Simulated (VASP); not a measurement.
# CoOs (P-6m2) in VASP: notebook

The runs below take CoOs through single point, with PBEsol.

Everything below comes from runs of VASP 6.6.1. Logs are shortened: lines on timing, memory, paths and dates and some standing lists are left out, and cuts for length are marked.

## 1. The cell of the first run

It takes space group P-6m2 (No. 187, hexagonal). Conventional cell: a = 2.540 Å, b = 2.540 Å, c = 3.915 Å, α = 90.00°, β = 90.00°, γ = 120.00°. Co (site symmetry -6m2) has 6 Os at 2.45 Å and 6 Co at 2.54 Å within 3.2 Å. Within 3.2 Å of Os (site symmetry -6m2) lie 6 Co at 2.45 Å and 6 Os at 2.54 Å.

## 2. Single point, PBEsol, collinear spin, ferromagnetic start (10.94 Å³/atom)

INCAR

```
ALGO = Normal ; EDIFF = 1E-6
ENCUT = 520 ; GGA = PS
ISIF = 2 ; ISMEAR = -1
ISPIN = 2 ; LASPH = T
LCHARG = T ; LELF = T
LMAXMIX = 4 ; LORBIT = 11
LREAL = F ; LVHAR = T
LWAVE = F ; MAGMOM = 2 0
NBANDS = 20 ; NELM = 150
PREC = Accurate ; SIGMA = 0.1
```

KPOINTS

```
k-points
0
Gamma
  14 14 8
```

POSCAR

```
CoOs
1.0
    2.5402974202      0.0000000000      0.0000000000
   -1.2701487101      2.1999620991      0.0000000000
    0.0000000000      0.0000000000      3.9147162055
Co Os
1 1
Direct
    0.6666666667      0.3333333333      0.5000000000
    0.3333333333      0.6666666667      0.0000000000
```

Potentials or basis: VASP PAW PBE potentials, release 64 (Co, Os).

Started as:

```console
> cat potpaw_PBE.64/Co/POTCAR potpaw_PBE.64/Os/POTCAR > POTCAR
> mpirun -np 1 vasp_std > vasp.out
```

OUTCAR:

```text
EDIFF = 1E-6
   ENCUT = 520
   GGA = PS
   ISIF = 2
   ISMEAR = -1
   ISPIN = 2
   LASPH = T
   LORBIT = 11
   LREAL = F
   NELM = 150
   PREC = Accurate

 ion  position               nearest neighbor table
   1  0.667  0.333  0.500-   2 2.45   2 2.45   2 2.45   2 2.45   2 2.45   2 2.45
   2  0.333  0.667  0.000-   1 2.45   1 2.45   1 2.45   1 2.45   1 2.45   1 2.45

  LATTYP: Found a hexagonal cell.
 ALAT       =     2.5402974202
 C/A-ratio  =     1.5410464044

  Lattice vectors:

 A1 = (   2.5402974202,   0.0000000000,   0.0000000000)
 A2 = (  -1.2701487101,   2.1999620991,   0.0000000000)
 A3 = (   0.0000000000,   0.0000000000,   3.9147162055)

Analysis of symmetry for initial positions (statically):
=====================================================================
 Subroutine PRICEL returns:
 Original cell was already a primitive cell.

 Routine SETGRP: Setting up the symmetry group for a
 hexagonal supercell.

 Subroutine GETGRP returns: Found 12 space group operations
 (whereof 12 operations were pure point group operations)
 out of a pool of 24 trial point group operations.

The static configuration has the point symmetry D_3h.

Analysis of symmetry for dynamics (positions and initial velocities):
=====================================================================
 Subroutine PRICEL returns:
 Original cell was already a primitive cell.

 Routine SETGRP: Setting up the symmetry group for a
 hexagonal supercell.

 Subroutine GETGRP returns: Found 12 space group operations
 (whereof 12 operations were pure point group operations)
 out of a pool of 24 trial point group operations.

The dynamic configuration has the point symmetry D_3h.

Analysis of structural, dynamic, and magnetic symmetry:
=====================================================================
 Subroutine PRICEL returns:
 Original cell was already a primitive cell.

 Routine SETGRP: Setting up the symmetry group for a
 hexagonal supercell.

 Subroutine GETGRP returns: Found 12 space group operations
 (whereof 12 operations were pure point group operations)
 out of a pool of 24 trial point group operations.

The overall configuration has the point symmetry D_3h.

 Subroutine INISYM returns: Found 12 space group operations
 (whereof 12 operations are pure point group operations),
 and found     1 'primitive' translations

----------------------------------------------------------------------------------------

                                     Primitive cell

  volume of cell :      21.8776

  direct lattice vectors                    reciprocal lattice vectors
     2.540297420  0.000000000  0.000000000     0.393654693  0.227276643  0.000000000
    -1.270148710  2.199962099  0.000000000     0.000000000  0.454553285  0.000000000
     0.000000000  0.000000000  3.914716205     0.000000000  0.000000000  0.255446359

  length of vectors
     2.540297420  2.540297420  3.914716205     0.454553285  0.454553285  0.255446359

  position of ions in fractional coordinates (direct lattice)
     0.666666667  0.333333333  0.500000000
     0.333333333  0.666666667  0.000000000

  ion indices of the primitive-cell ions
   primitive index   ion index
                 1           1
                 2           2

----------------------------------------------------------------------------------------

 KPOINTS: k-points

Automatic generation of k-mesh.
 Grid dimensions read from file:
 generate k-points for:   14   14    8

 Generating k-lattice:

  Cartesian coordinates                     Fractional coordinates (reciprocal lattice)
     0.028118192  0.016234046  0.000000000     0.071428571  0.000000000  0.000000000
     0.000000000  0.032468092  0.000000000     0.000000000  0.071428571  0.000000000
     0.000000000  0.000000000  0.031930795     0.000000000  0.000000000  0.125000000

  Length of vectors
     0.032468092  0.032468092  0.031930795

  Shift w.r.t. Gamma in fractional coordinates (k-lattice)
     0.000000000  0.000000000  0.000000000

 Subroutine IBZKPT returns following result:
 ===========================================

 Found    120 irreducible k-points:

 Following reciprocal coordinates:
            Coordinates               Weight
  0.000000  0.000000  0.000000      1.000000
  0.071429  0.000000  0.000000      6.000000
  0.142857  0.000000  0.000000      6.000000
  0.214286  0.000000  0.000000      6.000000
  0.285714  0.000000  0.000000      6.000000
  0.357143  0.000000  0.000000      6.000000
[... 16 lines left out ...]
  0.285714  0.285714  0.000000      6.000000
  0.357143  0.285714  0.000000      6.000000
 [... further k-points ...]
   k-points           NKPTS =    120   k-points in BZ     NKDIM =    120   number of bands    NBANDS=     20
   number of dos      NEDOS =    301   number of ions     NIONS =      2
   total plane-waves  NPLWV =  12000
   dimension x,y,z NGX =    20 NGY =   20 NGZ =   30
   dimension x,y,z NGXF=    40 NGYF=   40 NGZF=   60
   ions per type =               1   1
   NGX,Y,Z   is equivalent  to a cutoff of  13.09, 13.09, 12.74 a.u.
   NGXF,Y,Z  is equivalent  to a cutoff of  26.18, 26.18, 25.48 a.u.
 SYSTEM =  unknown system
   PREC   = accura    normal or accurate (medium, high low for compatibility)
   ISTART =      0    job   : 0-new  1-cont  2-samecut
   ICHARG =      2    charge: 1-file 2-atom 10-const
   ISPIN  =      2    spin polarized calculation?
   LNONCOLLINEAR =      F non collinear calculations
   LSORBIT =      F    spin-orbit coupling
   LASPH  =      T    aspherical Exc in radial PAW
   ENCUT  =  520.0 eV  38.22 Ry    6.18 a.u.   4.72  4.72  7.28*2*pi/ulx,y,z
   NELM   =    150;   NELMIN=  2; NELMDL= -5     # of ELM steps
   EDIFF  = 0.1E-05   stopping-criterion for ELM
   LREAL  =      F    real-space projection
   EDIFFG = 0.1E-04   stopping-criterion for IOM
   NSW    =      0    number of steps for IOM
   IBRION =     -1    ionic relax: 0-MD 1-quasi-New 2-CG
   NFREE  =      0    steps in history (QN), initial steepest desc. (CG)
   ISIF   =      2    stress and relaxation
   ISYM   =      2    0-nonsym 1-usesym 2-fastsym
   POTIM  = 0.5000    time-step for ionic-motion
   TEBEG  =    0.0;   TEEND  =   0.0 temperature during run
   PSTRESS=    0.0 pullay stress
   NELECT =      17.0000    total number of electrons
   NUPDOWN=      -1.0000    fix difference up-down
   EMIN   =  10.00;   EMAX   =-10.00  energy-range for DOS
   EFERMI =   0.00;   METHOD = LEGACY
   ISMEAR =    -1;   SIGMA  =   0.10  broadening in eV -4-tet -1-fermi 0-gaus
   EFERMI_NEDOS =   21; number of points for ismear=-14 and -15
   IALGO  =     38    algorithm
   IMIX   =      4    mixing-type and parameters
     AMIX     =   0.40;   BMIX     =  1.00
     AMIX_MAG =   1.60;   BMIX_MAG =  1.00
  volume/ion in A,a.u.               =      10.94        73.82
  Fermi-wavevector in a.u.,A,eV,Ry     =   1.505074  2.844177 30.820557  2.265247
  Thomas-Fermi vector in A             =   2.615970
   LORBIT       =     11    0 simple, 1 ext, 2 COOP (PROOUT), +10 PAW based schemes
   GGA     = PS    functional components
   LHFCALC =     F    Hartree Fock is set to
   AEXX    =    0.0000 exact exchange contribution
   IVDW    =     0    specifies the selected vdW correction
   LEPSILON=     F    determine dielectric tensor
   LRPA    =     F    only Hartree local field effects (RPA)
 spin polarized calculation
  energy-cutoff  :      520.00
  volume of cell :       21.88
 maximum number of plane-waves:       602
 NGX is ok and might be reduce to    20
   NGX =  9   NGY =  9   NGZ = 15

 number of electron      17.0000002 magnetization       0.0032235

 number of electron      17.0000002 magnetization      -0.0008409

 Free energy of the ion-electron system (eV)
  ---------------------------------------------------
  ext. energy  EPLUGINS =         0.00000000
  ---------------------------------------------------
  free energy    TOTEN  =       -19.41364917 eV

  energy without entropy =      -19.33629269  energy(sigma->0) =      -19.37497093

 E-fermi :  11.6812     XC(G=0): -14.6449

 val. band max:       11.6716292408   @ k =   0.4286   0.0714   0.2500
 cond. band min:      11.6880562759   @ k =   0.4286   0.0714   0.1250
 fundamental gap:      0.0164270351
 Fermi energy:        11.6812017772

 spin component 1

 k-point     1 :       0.0000    0.0000    0.0000
  band No.  band energies     occupation
      1       0.3995      1.00000
      2       4.0154      1.00000
      3       8.3827      1.00000
      4       8.3827      1.00000
      5       9.3313      1.00000
      6       9.8291      1.00000
[... 12 lines left out ...]
     19      37.3390      0.00000
     20      37.3390      0.00000

 k-point     2 :       0.0714    0.0000    0.0000
  band No.  band energies     occupation
      1       0.6443      1.00000
      2       4.1852      1.00000
      3       8.0573      1.00000
      4       8.6132      1.00000
      5       9.5093      1.00000
      6       9.6899      1.00000
[... 12 lines left out ...]
     19      35.6908      0.00000
     20      37.6316      0.00000

 k-point     3 :       0.1429    0.0000    0.0000
  band No.  band energies     occupation
      1       1.3271      1.00000
      2       4.6373      1.00000
      3       7.4554      1.00000
      4       8.8391      1.00000
      5       9.2724      1.00000
      6       9.5101      1.00000
[... 12 lines left out ...]
     19      35.8325      0.00000
     20      38.4785      0.00000

 k-point     4 :       0.2143    0.0000    0.0000
  band No.  band energies     occupation
      1       2.2847      1.00000
      2       5.0781      1.00000
      3       7.1318      1.00000
      4       7.5973      1.00000
      5       9.1833      1.00000
      6       9.3880      1.00000
[... 429 lines left out ...]
 k-point    23 :       0.2857    0.2857    0.0000
  band No.  band energies     occupation
      1       5.4028      1.00000
      2       5.8933      1.00000
      3       6.4582      1.00000
      4       7.0399      1.00000
      5       7.5080      1.00000
      6       9.2226      1.00000
[... 12 lines left out ...]
     19      32.2252      0.00000
     20      42.3823      0.00000

 k-point    24 :       0.3571    0.2857    0.0000
  band No.  band energies     occupation
      1       5.3850      1.00000
      2       6.0537      1.00000
      3       6.5732      1.00000
      4       7.1313      1.00000
      5       7.3910      1.00000
      6       9.1689      1.00000
[... 12 lines left out ...]
     19      30.9516      0.00000
     20      43.0237      0.00000

 [... further k-points ...]

 spin component 2

 k-point     1 :       0.0000    0.0000    0.0000
  band No.  band energies     occupation
      1       0.3995      1.00000
      2       4.0153      1.00000
      3       8.3826      1.00000
      4       8.3826      1.00000
      5       9.3305      1.00000
      6       9.8283      1.00000
[... 12 lines left out ...]
     19      37.3390      0.00000
     20      37.3390      0.00000

 k-point     2 :       0.0714    0.0000    0.0000
  band No.  band energies     occupation
      1       0.6442      1.00000
      2       4.1851      1.00000
      3       8.0572      1.00000
      4       8.6131      1.00000
      5       9.5086      1.00000
      6       9.6895      1.00000
[... 12 lines left out ...]
     19      35.6908      0.00000
     20      37.6316      0.00000

 k-point     3 :       0.1429    0.0000    0.0000
  band No.  band energies     occupation
      1       1.3270      1.00000
      2       4.6372      1.00000
      3       7.4552      1.00000
      4       8.8389      1.00000
      5       9.2722      1.00000
      6       9.5096      1.00000
[... 12 lines left out ...]
     19      35.8325      0.00000
     20      38.4785      0.00000

 k-point     4 :       0.2143    0.0000    0.0000
  band No.  band energies     occupation
      1       2.2847      1.00000
      2       5.0779      1.00000
      3       7.1316      1.00000
      4       7.5972      1.00000
      5       9.1829      1.00000
      6       9.3873      1.00000
[... 429 lines left out ...]
 k-point    23 :       0.2857    0.2857    0.0000
  band No.  band energies     occupation
      1       5.4026      1.00000
      2       5.8932      1.00000
      3       6.4580      1.00000
      4       7.0397      1.00000
      5       7.5079      1.00000
      6       9.2221      1.00000
[... 12 lines left out ...]
     19      32.2251      0.00000
     20      42.3820      0.00000

 k-point    24 :       0.3571    0.2857    0.0000
  band No.  band energies     occupation
      1       5.3849      1.00000
      2       6.0536      1.00000
      3       6.5730      1.00000
      4       7.1311      1.00000
      5       7.3910      1.00000
      6       9.1684      1.00000
[... 12 lines left out ...]
     19      30.9515      0.00000
     20      43.0236      0.00000

 [... further k-points ...]
[... 5 lines left out ...]
  --------------------------------------------------------------------------------------
  -------------------------------------------------------------------------------------
  Total        6.7473044      6.7473044      6.3706358      0.0000000      0.0000000      0.0000000
  in kB      494.1295615    494.1295616    466.5447545      0.0000000      0.0000000      0.0000000
  external PRESSURE =     484.9346259 kB  Pullay stress =       0.0000000 kB

 VOLUME and BASIS-vectors are now :
 -----------------------------------------------------------------------------
  energy-cutoff  :      520.00
  volume of cell :       21.88
      direct lattice vectors                 reciprocal lattice vectors
     2.540297420  0.000000000  0.000000000     0.393654693  0.227276643  0.000000000
    -1.270148710  2.199962099  0.000000000     0.000000000  0.454553285  0.000000000
     0.000000000  0.000000000  3.914716205     0.000000000  0.000000000  0.255446359

 POSITION                                       TOTAL-FORCE (eV/Angst)
 -----------------------------------------------------------------------------------
      1.27015      0.73332      1.95736        -0.000000      0.000000      0.000000
     -0.00000      1.46664      0.00000         0.000000     -0.000000      0.000000
 -----------------------------------------------------------------------------------
    total drift:                               -0.000000      0.000000      0.000000

  FREE ENERGIE OF THE ION-ELECTRON SYSTEM (eV)
  ---------------------------------------------------
  free  energy   TOTEN  =       -19.4136491744 eV

  energy  without entropy=      -19.3362926916  energy(sigma->0) =      -19.37497093

 total charge

# of ion       s       p       d       tot
------------------------------------------
    1        0.522   0.691   7.443   8.656
    2        0.784   0.941   6.251   7.976
--------------------------------------------------
tot          1.305   1.632  13.695  16.632

 magnetization (x)

# of ion       s       p       d       tot
------------------------------------------
    1       -0.000   0.000  -0.001  -0.001
    2        0.000   0.000  -0.000  -0.000
--------------------------------------------------
tot          0.000   0.000  -0.001  -0.001
```

Wall time 2.1 min (1 thread of Oxide Virtual Turin-like, shared host); peak memory 0.18 GiB.

What came out:

```yaml
Free_energy: -19.4136 eV
Pressure: 48.5 GPa
Net_moment: 0.00 μB per cell
Valence_electrons_inside_the_program's_atomic_spheres: Co 8.66; Os 7.98
```

Levels at points of the mesh, in eV from the Fermi level:
Spin up:
| k point | band 6 | band 7 | band 8 | band 9 | band 10 | band 11 |
| --- | --- | --- | --- | --- | --- | --- |
| (0.00, 0.00, 0.00) | -1.85 | -1.85 | -1.83 | -1.83 | 0.32 | 1.46 |
| (0.50, 0.00, 0.00) | -2.28 | -1.77 | -0.08 | 1.74 | 2.50 | 3.74 |
| (0.00, 0.00, 0.50) | -2.78 | -2.49 | -2.49 | -0.48 | -0.48 | 1.39 |
| (0.50, 0.00, 0.50) | -1.05 | -0.92 | 0.04 | 0.37 | 1.80 | 3.15 |
Spin down:
| k point | band 5 | band 6 | band 7 | band 8 | band 9 | band 10 | band 11 | band 12 |
| --- | --- | --- | --- | --- | --- | --- | --- | --- |
| (0.00, 0.00, 0.00) | -2.35 | -1.85 | -1.85 | -1.83 | -1.83 | 0.32 | 1.46 | 1.46 |
| (0.50, 0.00, 0.00) | -2.99 | -2.28 | -1.77 | -0.08 | 1.74 | 2.50 | 3.74 | 7.11 |
| (0.00, 0.00, 0.50) | -3.74 | -2.78 | -2.49 | -2.49 | -0.48 | -0.48 | 1.39 | 1.39 |
| (0.50, 0.00, 0.50) | -1.66 | -1.05 | -0.92 | 0.04 | 0.37 | 1.80 | 3.15 | 3.76 |

Caveat: the cell stands under pressure; the moments typed at the start vanished in this run; the PAW data sets were made with another functional, which shifts forces and pressure a little; spin-orbit coupling is left out, which moves the levels of the heavy elements.

## 3. Single point, PBEsol, collinear spin, ferromagnetic start (11.70 Å³/atom)

This run uses another cell than the first one, of 11.70 Å³/atom.

INCAR

```
SYSTEM = CoOs
PREC = Accurate
ENCUT = 520
EDIFF = 1E-6
ISMEAR = -1
SIGMA = 0.1
LREAL = .FALSE.
LASPH = .TRUE.
NELM = 150
ALGO = Normal
ISIF = 2
LWAVE = .FALSE.
LCHARG = .FALSE.
ISPIN = 2
MAGMOM = 2 0
LORBIT = 11
LMAXMIX = 4
GGA = PS
NBANDS = 20
```

KPOINTS

```
regular mesh
0
G
  14 14 8
  0 0 0
```

POSCAR

```
CoOs
1.0
    2.5980511225      0.0000000000      0.0000000000
   -1.2990255612      2.2499782724      0.0000000000
    0.0000000000      0.0000000000      4.0037173407
Co Os
1 1
Direct
    0.6666666667      0.3333333333      0.5000000000
    0.3333333333      0.6666666667      0.0000000000
```

Potentials or basis: VASP PAW PBE potentials, release 64 (Co, Os).

Started as:

```console
> cat potpaw_PBE.64/Co/POTCAR potpaw_PBE.64/Os/POTCAR > POTCAR
> mpirun -np 1 vasp_std > vasp.out
```

Run time: 1.9 min. Hardware: 1 thread of Oxide Virtual Turin-like, shared host; peak memory 0.18 GiB.

Results (log left out):

```
Free energy                                           : -19.7079 eV
Pressure                                              : 15.3 GPa
Net moment                                            : 0.43 μB per cell
Site moments                                          : Co +0.44; Os -0.01 μB
Valence electrons inside the program's atomic spheres : Co 8.47; Os 7.71
```

Stress tensor (GPa, compression positive):
```
15.73  0.00  0.00
 0.00 15.73  0.00
 0.00  0.00 14.29
```

Levels at points of the mesh, in eV from the Fermi level:
Spin up:
```csv
k point,band 6,band 7,band 8,band 9,band 10,band 11,band 12,band 13
"(0.00, 0.00, 0.00)",-1.89,-1.89,-1.79,-1.79,0.31,1.29,1.29,9.56
"(0.50, 0.00, 0.00)",-2.20,-1.79,-0.35,1.48,2.09,3.35,6.53,10.21
"(0.00, 0.00, 0.50)",-2.73,-2.43,-2.43,-0.58,-0.58,1.20,1.20,14.20
"(0.50, 0.00, 0.50)",-0.98,-0.97,-0.20,0.27,1.62,2.81,3.37,9.27
```
Spin down:
```tsv
k point	band 6	band 7	band 8	band 9	band 10	band 11
(0.00, 0.00, 0.00)	-1.51	-1.51	-1.45	-1.45	0.31	1.36
(0.50, 0.00, 0.00)	-1.95	-1.39	0.18	1.65	2.43	3.37
(0.00, 0.00, 0.50)	-2.28	-2.05	-2.05	-0.26	-0.26	1.29
(0.50, 0.00, 0.50)	-0.93	-0.64	0.27	0.32	1.83	2.93
```

Caveat: the cell stands under pressure; the PAW data sets were made with another functional, which shifts forces and pressure a little; spin-orbit coupling is left out, which moves the levels of the heavy elements.

(Part 1 of 2 ends here.)
